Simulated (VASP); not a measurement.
# NaTiO3 (Pm-3m) in VASP: single point with PBEsol

Aim: the single point of NaTiO3 with PBEsol.

All numbers are computed with VASP 6.6.1; they aren't measurements. Logs are shortened: lines on timing, memory, paths and dates and some standing lists are left out, and cuts for length are marked.

**1. The cell of the first run**

It takes space group Pm-3m (No. 221, cubic). The conventional cell has a = 3.902 Å, b = 3.902 Å, c = 3.902 Å, α = 90.00°, β = 90.00°, γ = 90.00°. Na (site symmetry m-3m) has 12 O at 2.76 Å and 8 Ti at 3.38 Å within 3.6 Å. Ti (site symmetry m-3m) has 6 O at 1.95 Å within 2.6 Å. O (site symmetry 4/mmm) has 2 Ti at 1.95 Å within 2.6 Å.

**2. Single point, PBEsol**

File INCAR:

```
SYSTEM = NaTiO3
ALGO = Normal ; EDIFF = 1E-6
ENCUT = 600 ; GGA = PS
GGA_COMPAT = .FALSE. ; ISIF = 2
ISMEAR = 1 ; LASPH = .TRUE.
LCHARG = .FALSE. ; LREAL = .FALSE.
LWAVE = .FALSE. ; NBANDS = 26
NELM = 120 ; PREC = Accurate
SIGMA = 0.05
```

File KPOINTS:

```
k-points
0
G
  7 7 7
  0 0 0
```

File POSCAR:

```
NaTiO3
1.0
    3.9023330000      0.0000000000      0.0000000000
    0.0000000000      3.9023330000      0.0000000000
    0.0000000000      0.0000000000      3.9023330000
Na Ti O
1 1 3
Direct
    0.0000000000      0.0000000000      0.0000000000
    0.5000000000      0.5000000000      0.5000000000
    0.5000000000      0.5000000000      0.0000000000
    0.5000000000      0.0000000000      0.5000000000
    0.0000000000      0.5000000000      0.5000000000
```

Potentials or basis: VASP PAW PBE potentials, release 64 (Na_pv, Ti_sv, O).

Launch:

```console
$ cat potpaw_PBE.64/Na_pv/POTCAR potpaw_PBE.64/Ti_sv/POTCAR potpaw_PBE.64/O/POTCAR > POTCAR
$ mpirun -np 1 vasp_std > vasp.out
```

OUTCAR:

```text
SYSTEM = NaTiO3
   EDIFF = 1E-6
   ENCUT = 600
   GGA = PS
   ISIF = 2
   ISMEAR = 1
   LASPH = .TRUE.
   LREAL = .FALSE.
   NELM = 120
   PREC = Accurate

 ion  position               nearest neighbor table
   1  0.000  0.000  0.000-
   2  0.500  0.500  0.500-   3 1.95   4 1.95   5 1.95   3 1.95   4 1.95   5 1.95
   3  0.500  0.500  0.000-   2 1.95   2 1.95
   4  0.500  0.000  0.500-   2 1.95   2 1.95
   5  0.000  0.500  0.500-   2 1.95   2 1.95

  LATTYP: Found a simple cubic cell.
 ALAT       =     3.9023330000

  Lattice vectors:

 A1 = (   3.9023330000,   0.0000000000,   0.0000000000)
 A2 = (   0.0000000000,   3.9023330000,   0.0000000000)
 A3 = (   0.0000000000,   0.0000000000,   3.9023330000)

Analysis of symmetry for initial positions (statically):
=====================================================================
 Subroutine PRICEL returns:
 Original cell was already a primitive cell.

 Routine SETGRP: Setting up the symmetry group for a
 simple cubic supercell.

 Subroutine GETGRP returns: Found 48 space group operations
 (whereof 48 operations were pure point group operations)
 out of a pool of 48 trial point group operations.

The static configuration has the point symmetry O_h .

Analysis of symmetry for dynamics (positions and initial velocities):
=====================================================================
 Subroutine PRICEL returns:
 Original cell was already a primitive cell.

 Routine SETGRP: Setting up the symmetry group for a
 simple cubic supercell.

 Subroutine GETGRP returns: Found 48 space group operations
 (whereof 48 operations were pure point group operations)
 out of a pool of 48 trial point group operations.

The dynamic configuration has the point symmetry O_h .

 Subroutine INISYM returns: Found 48 space group operations
 (whereof 48 operations are pure point group operations),
 and found     1 'primitive' translations

----------------------------------------------------------------------------------------

                                     Primitive cell

  volume of cell :      59.4255
[... 84 lines left out ...]
   ISPIN  =      1    spin polarized calculation?
   LNONCOLLINEAR =      F non collinear calculations
   LSORBIT =      F    spin-orbit coupling
   LASPH  =      T    aspherical Exc in radial PAW
   ENCUT  =  600.0 eV  44.10 Ry    6.64 a.u.   7.79  7.79  7.79*2*pi/ulx,y,z
   NELM   =    120;   NELMIN=  2; NELMDL= -5     # of ELM steps
   EDIFF  = 0.1E-05   stopping-criterion for ELM
   LREAL  =      F    real-space projection
   EDIFFG = 0.1E-04   stopping-criterion for IOM
   NSW    =      0    number of steps for IOM
   IBRION =     -1    ionic relax: 0-MD 1-quasi-New 2-CG
   NFREE  =      0    steps in history (QN), initial steepest desc. (CG)
   ISIF   =      2    stress and relaxation
   ISYM   =      2    0-nonsym 1-usesym 2-fastsym
   POTIM  = 0.5000    time-step for ionic-motion
   TEBEG  =    0.0;   TEEND  =   0.0 temperature during run
   PSTRESS=    0.0 pullay stress
   NELECT =      37.0000    total number of electrons
   NUPDOWN=      -1.0000    fix difference up-down
   EMIN   =  10.00;   EMAX   =-10.00  energy-range for DOS
   EFERMI =   0.00;   METHOD = LEGACY
   ISMEAR =     1;   SIGMA  =   0.05  broadening in eV -4-tet -1-fermi 0-gaus
   EFERMI_NEDOS =   21; number of points for ismear=-14 and -15
   IALGO  =     38    algorithm
   IMIX   =      4    mixing-type and parameters
     AMIX     =   0.40;   BMIX     =  1.00
     AMIX_MAG =   1.60;   BMIX_MAG =  1.00
  volume/ion in A,a.u.               =      11.89        80.20
  Fermi-wavevector in a.u.,A,eV,Ry     =   1.397927  2.641698 26.588494  1.954199
  Thomas-Fermi vector in A             =   2.521135
   LORBIT       =      0    0 simple, 1 ext, 2 COOP (PROOUT), +10 PAW based schemes
   GGA     = PS    functional components
   LHFCALC =     F    Hartree Fock is set to
   AEXX    =    0.0000 exact exchange contribution
   IVDW    =     0    specifies the selected vdW correction
   LEPSILON=     F    determine dielectric tensor
   LRPA    =     F    only Hartree local field effects (RPA)
 non-spin polarized calculation
 Methfessel and Paxton  Order N= 1 SIGMA  =   0.05
  energy-cutoff  :      600.00
  volume of cell :       59.43
 maximum number of plane-waves:      1999
 NGX is ok and might be reduce to    32
   NGX = 15   NGY = 15   NGZ = 15

 number of electron      36.9999996 magnetization

 Free energy of the ion-electron system (eV)
  ---------------------------------------------------
  ext. energy  EPLUGINS =         0.00000000
  ---------------------------------------------------
  free energy    TOTEN  =       -36.70697531 eV

  energy without entropy =      -36.70404206  energy(sigma->0) =      -36.70599756

 E-fermi :   1.9084     XC(G=0): -10.4728

 val. band max:        1.8901972328   @ k =   0.4286   0.4286   0.2857
 cond. band min:       1.9169846871   @ k =   0.4286   0.2857   0.0000
 fundamental gap:      0.0267874543
 Fermi energy:         1.9083882835

 k-point     1 :       0.0000    0.0000    0.0000
  band No.  band energies     occupation
      1     -53.9015      2.00000
      2     -30.2499      2.00000
      3     -30.2499      2.00000
      4     -30.2499      2.00000
      5     -19.1926      2.00000
      6     -19.1926      2.00000
[... 569 lines left out ...]
     25      10.4592      0.00000
     26      13.6899      0.00000

------------------------ aborting loop because EDIFF is reached ----------------------------------------

  FORCE on cell =-STRESS in cart. coord.  units (eV):
  Direction    XX          YY          ZZ          XY          YZ          ZX
  --------------------------------------------------------------------------------------
  -------------------------------------------------------------------------------------
  Total       -2.1918655     -2.1918655     -2.1918655      0.0000000     -0.0000000      0.0000000
  in kB      -59.0951035    -59.0951035    -59.0951035      0.0000000     -0.0000000      0.0000000
  external PRESSURE =     -59.0951035 kB  Pullay stress =       0.0000000 kB

 VOLUME and BASIS-vectors are now :
 -----------------------------------------------------------------------------
  energy-cutoff  :      600.00
  volume of cell :       59.43
      direct lattice vectors                 reciprocal lattice vectors
     3.902333000  0.000000000  0.000000000     0.256256962  0.000000000  0.000000000
     0.000000000  3.902333000  0.000000000     0.000000000  0.256256962  0.000000000
     0.000000000  0.000000000  3.902333000     0.000000000  0.000000000  0.256256962

 POSITION                                       TOTAL-FORCE (eV/Angst)
 -----------------------------------------------------------------------------------
      0.00000      0.00000      0.00000         0.000000      0.000000      0.000000
      1.95117      1.95117      1.95117         0.000000      0.000000      0.000000
      1.95117      1.95117      0.00000         0.000000      0.000000      0.000000
      1.95117      0.00000      1.95117         0.000000      0.000000      0.000000
      0.00000      1.95117      1.95117         0.000000      0.000000      0.000000
 -----------------------------------------------------------------------------------
    total drift:                                0.000000     -0.000000     -0.000000

  FREE ENERGIE OF THE ION-ELECTRON SYSTEM (eV)
  ---------------------------------------------------
  free  energy   TOTEN  =       -36.7069753105 eV

  energy  without entropy=      -36.7040420611  energy(sigma->0) =      -36.70599756
```

Wall time 13 s (1 thread of Intel Xeon 6975P-C (Granite Rapids), shared host); peak memory 0.19 GiB.

What came out:

```
Free energy : -36.7070 eV
Pressure    : -5.9 GPa
```

Levels at points of the mesh, in eV from the Fermi level:
```
           k point  band 17  band 18  band 19  band 20  band 21  band 22
(0.00, 0.00, 0.00)    -0.15    -0.15    -0.15     2.51     2.51     2.51
```

Caveat: the PAW data sets were made with another functional, which shifts forces and pressure a little; an odd number of electrons without spin polarisation forces a metal; a magnetic or distorted state may lie lower; semilocal functionals often make such compounds metallic where correlation or magnetic order opens a gap, which also shifts bond lengths.
